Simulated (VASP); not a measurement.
# VASP on Y3B: levels and jobs varied, part 5 of 6

How do the results for Y3B move with the method? The cell is invented: it takes the structure of a Materials Project entry for GdY3 (space group 221 there), with some of its atoms replaced by other elements, volume scaled by an estimate. It may not be a known or stable phase.

VASP 6.6.1, plane waves and PAW; the level of theory is named at each step.

Still holding for the runs below: The k-mesh is coarse for a metal.

So far, bulk modulus (GPa): step 13 (fit for BLYP) 51.4.

**15. A single point (PW91 + D4, through ASE), changed input**

This step: PW91 with D4; plane waves and PAW (Y_sv, B); invented cell (VASP 6.6.1).

A single point gives energy, forces and stress at these settings. PW91 is the forerunner of PBE and gives much the same. A dispersion term adds the long-range attraction that semilocal functionals lack. D4 lets the coefficients depend on atomic charges too. Some settings are moved from the usual, to see what they do.

File run.py:

```python
import numpy as np
from ase.calculators.vasp import Vasp
from ase.io import read
from ase.dft.bandgap import bandgap

atoms = read('Y3B.xyz')

calc = Vasp(
    pp='PBE',
    prec='Accurate',
    encut=420,
    ediff=1e-06,
    nelm=100,
    ismear=-5,
    sigma=0.05,
    lreal=False,
    algo='Normal',
    gga='91',
    ivdw=13,
    vdw_s6=1.0,
    vdw_s8=0.77283111,
    vdw_a1=0.39581542,
    vdw_a2=4.93405761,
    nbands=24,
    lorbit=11,
    lwave=False,
    lcharg=False,
    kpar=2,
    isif=2,
    isym=0,
    pp_version='64',
    setups={'Y': '_sv', 'B': ''},
    kpts=(5, 5, 5),
    gamma=True,
    txt='vasp.out',
)
atoms.calc = calc

print("energy (eV):", round(atoms.get_potential_energy(), 6))
print("Fermi level (eV):", round(calc.get_fermi_level(), 4))
print("forces (eV/A):")
print(np.round(atoms.get_forces(), 4))
print("stress (GPa, Voigt, tension positive):", np.round(atoms.get_stress() * 160.21766, 3))
gap, p1, p2 = bandgap(calc, direct=False)
print("gap on the mesh (eV):", round(gap, 4))
```

File Y3B.xyz:

```xyz
4
Lattice="4.4941642209 0.0000000000 0.0000000000 0.0000000000 4.4941642209 0.0000000000 0.0000000000 0.0000000000 4.4941642209" Properties=species:S:1:pos:R:3 pbc="T T T"
Y      2.2470821104      0.0000000000      2.2470821104
Y      0.0000000000      2.2470821104      2.2470821104
Y      2.2470821104      2.2470821104      0.0000000000
B      0.0000000000      0.0000000000      0.0000000000
```

PAW data sets: Y_sv and B (PBE family, release 64).

Run with:

```console
$ export ASE_VASP_COMMAND="mpirun -np 2 vasp_std"
$ python run.py
```

The log of the run:

```text
energy (eV): -25.020351
Fermi level (eV): 3.9058
forces (eV/A):
[[-0.  0. -0.]
 [-0. -0.  0.]
 [ 0.  0.  0.]
 [ 0. -0.  0.]]
stress (GPa, Voigt, tension positive): [ 0.543  0.539  0.541  0.1    0.112 -0.1  ]
gap on the mesh (eV): 0.0
```

Wall time 26 s (2 MPI ranks of Intel Xeon 6975P-C (Granite Rapids), shared host); peak memory 0.46 GiB.

ASE turned this into the INCAR:

```
ENCUT = 420.000000
SIGMA = 0.050000
VDW_S6 = 1.000000
VDW_S8 = 0.772831
VDW_A1 = 0.395815
VDW_A2 = 4.934058
EDIFF = 1.00e-06
ALGO = Normal
GGA = 91
PREC = Accurate
ISIF = 2
ISMEAR = -5
ISYM = 0
KPAR = 2
LORBIT = 11
NBANDS = 24
NELM = 100
IVDW = 13
LCHARG = .FALSE.
LWAVE = .FALSE.
LREAL = .FALSE.
```

ASE turned this into the KPOINTS:

```
KPOINTS created by Atomic Simulation Environment
0
Gamma
5 5 5
0 0 0
```

vasp.out:

```text
[banner, memory and clock lines left out]
running    2 mpi-ranks, on    1 nodes
 distrk:  each k-point on    1 cores,    2 groups
 distr:  one band on    1 cores,    1 groups

 POSCAR found type information on POSCAR Y B
 POSCAR found :  2 types and       4 ions
 [... a notice as in an earlier step ...]

 LDA part: xc-table for (Slater(with rela. corr.)+CA(PZ))
 , standard interpolation
 POSCAR, INCAR and KPOINTS ok, starting setup
 FFT: planning ... GRIDC
 FFT: planning ... GRID_SOFT
 FFT: planning ... GRID
 WAVECAR not read
 entering main loop
       N       E                     dE             d eps       ncg     rms          rms(c)
DAV:   1     0.153125942564E+03    0.15313E+03   -0.16623E+04  3024   0.126E+03
DAV:   2    -0.992298852257E+01   -0.16305E+03   -0.15956E+03  3520   0.300E+02
DAV:   3    -0.251825289072E+02   -0.15260E+02   -0.14864E+02  5624   0.525E+01
DAV:   4    -0.257037074759E+02   -0.52118E+00   -0.52075E+00  4112   0.109E+01
DAV:   5    -0.257177915517E+02   -0.14084E-01   -0.14086E-01  4744   0.158E+00    0.377E+01
DAV:   6    -0.241133623369E+02    0.16044E+01   -0.10575E+01  3776   0.956E+00    0.284E+01
DAV:   7    -0.240525351862E+02    0.60827E-01   -0.16128E+00  4392   0.484E+00    0.119E+01
DAV:   8    -0.240727820251E+02   -0.20247E-01   -0.16673E-01  4520   0.205E+00    0.142E+00
DAV:   9    -0.240696624363E+02    0.31196E-02   -0.36135E-02  4136   0.987E-01    0.465E-01
DAV:  10    -0.240693362341E+02    0.32620E-03   -0.24701E-03  4240   0.313E-01    0.211E-01
DAV:  11    -0.240692615044E+02    0.74730E-04   -0.67971E-04  4432   0.115E-01    0.113E-01
DAV:  12    -0.240692413786E+02    0.20126E-04   -0.25519E-04  4824   0.833E-02    0.447E-02
DAV:  13    -0.240692483500E+02   -0.69714E-05   -0.25081E-05  4256   0.274E-02    0.215E-02
DAV:  14    -0.240692571242E+02   -0.87743E-05   -0.75829E-06  4576   0.156E-02    0.182E-02
DAV:  15    -0.240692431713E+02    0.13953E-04   -0.44191E-06  3344   0.118E-02    0.404E-03
DAV:  16    -0.240692397850E+02    0.33863E-05   -0.53175E-07  2528   0.438E-03    0.217E-03
DAV:  17    -0.240692389893E+02    0.79569E-06   -0.14918E-07  2264   0.227E-03
   1 F= -.25020351E+02 E0= -.25020351E+02  d E =0.000000E+00
|                                                                             |
|           W    W    AA    RRRRR   N    N  II  N    N   GGGG   !!!           |
|           W    W   A  A   R    R  NN   N  II  NN   N  G    G  !!!           |
|           W    W  A    A  R    R  N N  N  II  N N  N  G       !!!           |
|           W WW W  AAAAAA  RRRRR   N  N N  II  N  N N  G  GGG   !            |
|           WW  WW  A    A  R   R   N   NN  II  N   NN  G    G                |
|           W    W  A    A  R    R  N    N  II  N    N   GGGG   !!!           |
|                                                                             |
|     Tetrahedron method does not include variations of the Fermi             |
|     occupations, so forces and stress will be inaccurate. We suggest        |
|     using a different smearing scheme ISMEAR = 1 or 2 for metals in         |
|     relaxations.                                                            |
|                                                                             |
```

Parts of OUTCAR (step 15):

```text
   k-points           NKPTS =     63   k-points in BZ     NKDIM =     63   number of bands    NBANDS=     24

   NELECT =      36.0000    total number of electrons

 E-fermi :   3.9058

 k-point     1 :       0.0000    0.0000    0.0000
  band No.  band energies     occupation
    ...
     15       2.9428      2.00000
     16       2.9433      2.00000
     17       3.1082      2.00000
     18       3.1104      2.00000
     19       3.1107      2.00000
     20       4.4672      0.00000
     21       4.4717      0.00000
     22       4.4723      0.00000
     23       6.7052      0.00000
     24       7.6164      0.00000

  DFT-D4 for vdW energy calculation

  Edisp (eV):   -0.95111

  Total      -0.30770    -0.30527    -0.30644     0.05651    -0.05643    -0.06324
  in kB      -5.43113    -5.38829    -5.40883     0.99745    -0.99600    -1.11616
  external pressure =       -5.41 kB  Pullay stress =        0.00 kB

 POSITION                                       TOTAL-FORCE (eV/Angst)
 -----------------------------------------------------------------------------------
      2.24708      0.00000      2.24708        -0.000001      0.000001     -0.000001
      0.00000      2.24708      2.24708        -0.000001     -0.000001      0.000001
      2.24708      2.24708      0.00000         0.000001      0.000001      0.000000
      0.00000      0.00000      0.00000         0.000000     -0.000000      0.000000
 -----------------------------------------------------------------------------------
    total drift:                                0.000001     -0.000001     -0.000000

  FREE ENERGIE OF THE ION-ELECTRON SYSTEM (eV)
  ---------------------------------------------------
  free  energy   TOTEN  =       -25.0203514141 eV

  energy  without entropy=      -25.0203514141  energy(sigma->0) =      -25.02035141

[... 3 parts as in an earlier step ...]

[... 10 further parts left out ...]
```

ISYM = 0 switches symmetry off, which costs time and should not change a single point. Dispersion corrections of this kind ignore metallic screening and tend to overbind metals. With tetrahedra the forces and stress of a metal are not exact derivatives of the energy.

Numbers from this step:

```yaml
scf_cycles: 17
bands: 24
irreducible_k_points: 63
free_energy_toten: -25.02 eV
fermi_energy: 3.906 eV
pressure: -0.5409 GPa
```

At these settings, which differ from those of the relaxation, the cell is under a tension of 0.5 GPa.

**16. Relaxing cell and atoms (PBE, cell compressed, through ASE)**

This step: PBE; plane waves and PAW (Y_sv, B); invented cell (VASP 6.6.1).

Properties are meant for the cell that this level of theory prefers, so cell and atoms are relaxed first (ISIF = 3) until forces and stress are small; EDIFFG sets the threshold.

File run.py:

```python
import numpy as np
from ase.calculators.vasp import Vasp
from ase.io import read

atoms = read('Y3B.cif')

calc = Vasp(
    xc='pbe',
    pp='PBE',
    prec='Accurate',
    encut=420,
    ediff=1e-06,
    nelm=100,
    ismear=1,
    sigma=0.2,
    lreal=False,
    algo='Normal',
    nbands=24,
    lorbit=11,
    lwave=False,
    lcharg=False,
    kpar=2,
    ibrion=2,
    nsw=60,
    isif=3,
    ediffg=-0.01,
    pp_version='54',
    setups={'Y': '_sv', 'B': ''},
    kpts=(5, 5, 5),
    gamma=True,
    txt='vasp.out',
)
atoms.calc = calc

print("energy (eV):", round(atoms.get_potential_energy(), 6))
print("Fermi level (eV):", round(calc.get_fermi_level(), 4))
print("forces (eV/A):")
print(np.round(atoms.get_forces(), 4))
print("stress (GPa, Voigt, tension positive):", np.round(atoms.get_stress() * 160.21766, 3))
print("cell (A, degrees):", np.round(atoms.cell.cellpar(), 4))
print("volume (A^3):", round(atoms.get_volume(), 4))
print("positions:")
print(np.round(atoms.get_scaled_positions(), 5))
```

File Y3B.cif:

```cif
data_Y3B
_cell_length_a 4.37097390
_cell_length_b 4.37097390
_cell_length_c 4.37097390
_cell_angle_alpha 90.00000000
_cell_angle_beta 90.00000000
_cell_angle_gamma 90.00000000
_space_group_name_H-M_alt 'P1'
_space_group_name_Hall 'P 1'
_space_group_IT_number 1
loop_
_space_group_symop_operation_xyz
'x,y,z'
loop_
_atom_site_label
_atom_site_type_symbol
_atom_site_symmetry_multiplicity
_atom_site_Wyckoff_symbol
_atom_site_fract_x
_atom_site_fract_y
_atom_site_fract_z
_atom_site_occupancy
Y1 Y 1 a 0.5000000000 0.0000000000 0.5000000000 1
Y2 Y 1 a 0.0000000000 0.5000000000 0.5000000000 1
Y3 Y 1 a 0.5000000000 0.5000000000 0.0000000000 1
B1 B 1 a 0.0000000000 0.0000000000 0.0000000000 1
```

The projector-augmented-wave data sets are Y_sv and B (PBE family, release 54).

The log of the run:

```text
energy (eV): -24.055384
Fermi level (eV): 3.9826
forces (eV/A):
[[ 0.  0.  0.]
 [-0.  0.  0.]
 [ 0. -0.  0.]
 [ 0. -0.  0.]]
stress (GPa, Voigt, tension positive): [-0.005 -0.005 -0.005 -0.    -0.    -0.   ]
cell (A, degrees): [ 4.4915  4.4915  4.4915 90.     90.     90.    ]
volume (A^3): 90.6093
positions:
[[0.5 0.  0.5]
 [0.  0.5 0.5]
 [0.5 0.5 0. ]
 [0.  0.  0. ]]
```

Run time: 13 s. Hardware: 2 MPI ranks; peak memory 0.35 GiB; 24 s of CPU time.

ASE turned this into the INCAR:

```
ENCUT = 420.000000
SIGMA = 0.200000
EDIFF = 1.00e-06
EDIFFG = -1.00e-02
ALGO = Normal
GGA = PE
PREC = Accurate
IBRION = 2
ISIF = 3
ISMEAR = 1
KPAR = 2
LORBIT = 11
NBANDS = 24
NELM = 100
NSW = 60
LCHARG = .FALSE.
LWAVE = .FALSE.
LREAL = .FALSE.
```

The KPOINTS that ASE wrote:

```
KPOINTS created by Atomic Simulation Environment
0
Gamma
5 5 5
0 0 0
```

VASP's own log, vasp.out:

```text
[... set-up lines as in an earlier step ...]
 entering main loop
       N       E                     dE             d eps       ncg     rms          rms(c)
DAV:   1     0.154503296246E+03    0.15450E+03   -0.16827E+04   480   0.128E+03
DAV:   2    -0.103644162228E+02   -0.16487E+03   -0.16081E+03   568   0.298E+02
DAV:   3    -0.249869595509E+02   -0.14623E+02   -0.14245E+02   872   0.531E+01
DAV:   4    -0.254418520407E+02   -0.45489E+00   -0.45127E+00   640   0.104E+01
DAV:   5    -0.254541419403E+02   -0.12290E-01   -0.12289E-01   736   0.150E+00    0.413E+01
DAV:   6    -0.239392308283E+02    0.15149E+01   -0.93036E+00   576   0.936E+00    0.304E+01
DAV:   7    -0.239211756097E+02    0.18055E-01   -0.15609E+00   696   0.501E+00    0.106E+01
DAV:   8    -0.239496499679E+02   -0.28474E-01   -0.10695E-01   688   0.175E+00    0.150E+00
DAV:   9    -0.239478996465E+02    0.17503E-02   -0.25933E-02   608   0.930E-01    0.371E-01
DAV:  10    -0.239474052126E+02    0.49443E-03   -0.14663E-03   680   0.242E-01    0.217E-01
DAV:  11    -0.239471343843E+02    0.27083E-03   -0.10803E-03   664   0.125E-01    0.625E-02
DAV:  12    -0.239471299581E+02    0.44261E-05   -0.98680E-05   760   0.501E-02    0.325E-02
DAV:  13    -0.239471330957E+02   -0.31375E-05   -0.60141E-06   576   0.135E-02    0.236E-02
DAV:  14    -0.239471293529E+02    0.37427E-05   -0.15147E-05   504   0.156E-02    0.372E-03
DAV:  15    -0.239471295752E+02   -0.22224E-06   -0.43131E-07   416   0.380E-03
   1 F= -.23947130E+02 E0= -.23951025E+02  d E =-.239471E+02
 curvature:   0.00 expect dE= 0.000E+00 dE for cont linesearch  0.000E+00
 trial: gam= 0.00000 g(F)=  0.000E+00 g(S)=  0.264E+00 ort = 0.000E+00 (trialstep = 0.100E+01)
 search vector abs. value=  0.264E+00
 bond charge predicted
       N       E                     dE             d eps       ncg     rms          rms(c)
DAV:   1    -0.261285448226E+02   -0.21814E+01   -0.44416E+01   624   0.397E+01    0.117E+01
DAV:   2    -0.244900339916E+02    0.16385E+01   -0.84970E+00   672   0.152E+01    0.627E+00
DAV:   3    -0.238574094106E+02    0.63262E+00   -0.30595E+00   680   0.790E+00    0.267E+00
DAV:   4    -0.239524831287E+02   -0.95074E-01   -0.41464E-01   728   0.215E+00    0.259E+00
DAV:   5    -0.240021762062E+02   -0.49693E-01   -0.37399E-02   736   0.796E-01    0.134E+00
DAV:   6    -0.240463084665E+02   -0.44132E-01   -0.79924E-02   816   0.955E-01    0.294E-01
DAV:   7    -0.240499509943E+02   -0.36425E-02   -0.48607E-03   704   0.296E-01    0.238E-01
DAV:   8    -0.240517644425E+02   -0.18134E-02   -0.36359E-03   784   0.229E-01    0.267E-02
DAV:   9    -0.240518197030E+02   -0.55261E-04   -0.25236E-04   656   0.637E-02    0.523E-02
DAV:  10    -0.240518190533E+02    0.64971E-06   -0.26958E-05   736   0.242E-02    0.166E-02
DAV:  11    -0.240518186145E+02    0.43886E-06   -0.80311E-07   416   0.433E-03
   2 F= -.24051819E+02 E0= -.24051534E+02  d E =-.104689E+00
 trial-energy change:   -0.104689  1 .order   -0.110780   -0.263537    0.041976
 step:   0.8471(harm=  0.8626)  dis= 0.00000  next Energy=   -24.055049 (dE=-0.108E+00)
 bond charge predicted
       N       E                     dE             d eps       ncg     rms          rms(c)
DAV:   1    -0.241089177463E+02   -0.57099E-01   -0.11004E+00   712   0.609E+00    0.182E+00
DAV:   2    -0.240626361849E+02    0.46282E-01   -0.15297E-01   640   0.219E+00    0.824E-01
DAV:   3    -0.240506706814E+02    0.11966E-01   -0.70424E-02   672   0.119E+00    0.381E-01
DAV:   4    -0.240527699028E+02   -0.20992E-02   -0.71167E-03   680   0.293E-01    0.364E-01
DAV:   5    -0.240535418628E+02   -0.77196E-03   -0.60209E-04   736   0.861E-02    0.231E-01
DAV:   6    -0.240546507615E+02   -0.11089E-02   -0.12034E-03   808   0.119E-01    0.721E-02
DAV:   7    -0.240548893696E+02   -0.23861E-03   -0.51705E-04   800   0.820E-02    0.155E-02
DAV:   8    -0.240548963202E+02   -0.69506E-05   -0.17402E-05   640   0.186E-02    0.162E-02
DAV:   9    -0.240548999997E+02   -0.36796E-05   -0.34359E-06   576   0.982E-03    0.381E-03
DAV:  10    -0.240549004094E+02   -0.40973E-06   -0.42105E-07   360   0.361E-03
   3 F= -.24054900E+02 E0= -.24055384E+02  d E =-.107771E+00
 curvature:  -0.43 expect dE=-0.101E-06 dE for cont linesearch -0.101E-06
 trial: gam=-0.00095 g(F)=  0.159E-64 g(S)=  0.236E-06 ort = 0.250E-03 (trialstep = 0.969E+00)
 search vector abs. value=  0.100E-09
 reached required accuracy - stopping structural energy minimisation
```

From OUTCAR (step 16):

```text
   ENCUT  =  420.0 eV  30.87 Ry    5.56 a.u.   7.30  7.30  7.30*2*pi/ulx,y,z

   NELECT =      36.0000    total number of electrons

 E-fermi :   3.9826

 k-point     1 :       0.0000    0.0000    0.0000
  band No.  band energies     occupation
    ...
     15       2.9711      2.00000
     16       2.9711      2.00000
     17       3.1689      2.00000
     18       3.1689      2.00000
     19       3.1689      2.00000
     20       4.4963     -0.00170
     21       4.4963     -0.00170
     22       4.4963     -0.00170
     23       6.7577     -0.00000
     24       7.6959     -0.00000

  Total        0.0025561      0.0025561      0.0025561      0.0000000      0.0000000      0.0000000
  in kB        0.0451974      0.0451974      0.0451974      0.0000000      0.0000000      0.0000000
  external PRESSURE =       0.0451974 kB  Pullay stress =       0.0000000 kB

 POSITION                                       TOTAL-FORCE (eV/Angst)
 -----------------------------------------------------------------------------------
      2.24575      0.00000      2.24575         0.000000      0.000000      0.000000
     -0.00000      2.24575      2.24575        -0.000000      0.000000      0.000000
      2.24575      2.24575     -0.00000         0.000000     -0.000000      0.000000
      0.00000      0.00000      0.00000         0.000000     -0.000000      0.000000
 -----------------------------------------------------------------------------------
    total drift:                                0.000000      0.000000     -0.000000

  FREE ENERGIE OF THE ION-ELECTRON SYSTEM (eV)
  ---------------------------------------------------
  free  energy   TOTEN  =       -24.0549004094 eV

  energy  without entropy=      -24.0563505782  energy(sigma->0) =      -24.05538380

[... 4 parts as in an earlier step ...]

[... 13 further parts left out ...]
```

CONTCAR:

```
Y  B
   1.00000000000000
     4.4914953839041019   -0.0000000000000000   -0.0000000000000000
    -0.0000000000000000    4.4914953839041019   -0.0000000000000000
     0.0000000000000000    0.0000000000000000    4.4914953839041019
  Y               B
     3     1
Direct
     0.5000000000000000    0.0000000000000000    0.5000000000000000
     0.0000000000000000    0.5000000000000000    0.5000000000000000
     0.5000000000000000    0.5000000000000000    0.0000000000000000
     0.0000000000000000    0.0000000000000000    0.0000000000000000
```

Relaxation path:

```
step  energy less that of the first step (eV)  largest force (eV/Å)  pressure (GPa)  volume (Å³)
   1                                   0.0000                0.0000            5.18        83.51
   2                                  -0.1047                0.0000           -0.75        91.93
   3                                  -0.1078                0.0000            0.00        90.61
```

```
conventional cell, symmetrised  before  after  change
                         a (Å)   4.371  4.491  +2.8 %
                         b (Å)   4.371  4.491  +2.8 %
                         c (Å)   4.371  4.491  +2.8 %
              volume (Å³/atom)   20.88  22.65  +8.5 %
```

The relaxed structure:

```cif
data_structure
_symmetry_space_group_name_H-M 'P 1'
_symmetry_Int_Tables_number 1
_cell_length_a 4.4915
_cell_length_b 4.4915
_cell_length_c 4.4915
_cell_angle_alpha 90.000
_cell_angle_beta 90.000
_cell_angle_gamma 90.000
_cell_volume 90.61
loop_
_atom_site_label
_atom_site_type_symbol
_atom_site_fract_x
_atom_site_fract_y
_atom_site_fract_z
_atom_site_occupancy
Y1 Y 0.50000 0.00000 0.50000 1
Y2 Y 0.00000 0.50000 0.50000 1
Y3 Y 0.50000 0.50000 0.00000 1
B4 B 0.00000 0.00000 0.00000 1
```

Numbers from this step:

```
irreducible k-points            : 10
symmetry operations             : 48
free energy (TOTEN)             : -24.05 eV
energy at zero smearing         : -24.06 eV
Fermi energy                    : 3.983 eV
pressure                        : 0.004520 GPa
SCF cycles over all ionic steps : 36
```

It ends with forces that vanish by symmetry and a pressure of 0.00 GPa.

(Part 5 of 6 ends here.)

[Lines on the potential files, build, host, timing and source positions are cut from VASP's logs without a mark.]

[Logs are printed without paths, hosts, clocks, repeated set-up lines and the standing remarks that a program may print on its own settings, such as how far it seeks lower states.]

[Hosts, paths, dates, database ids (printed as entryN), source tags and the programs' standing remarks are cut or masked in the printed files.]

[A measured line is paired with the nearest computed mode of its activity, which favours agreement.]

[In band tables of VASP the shares of atoms and orbitals are scaled to a sum of 1 inside the atoms' spheres.]
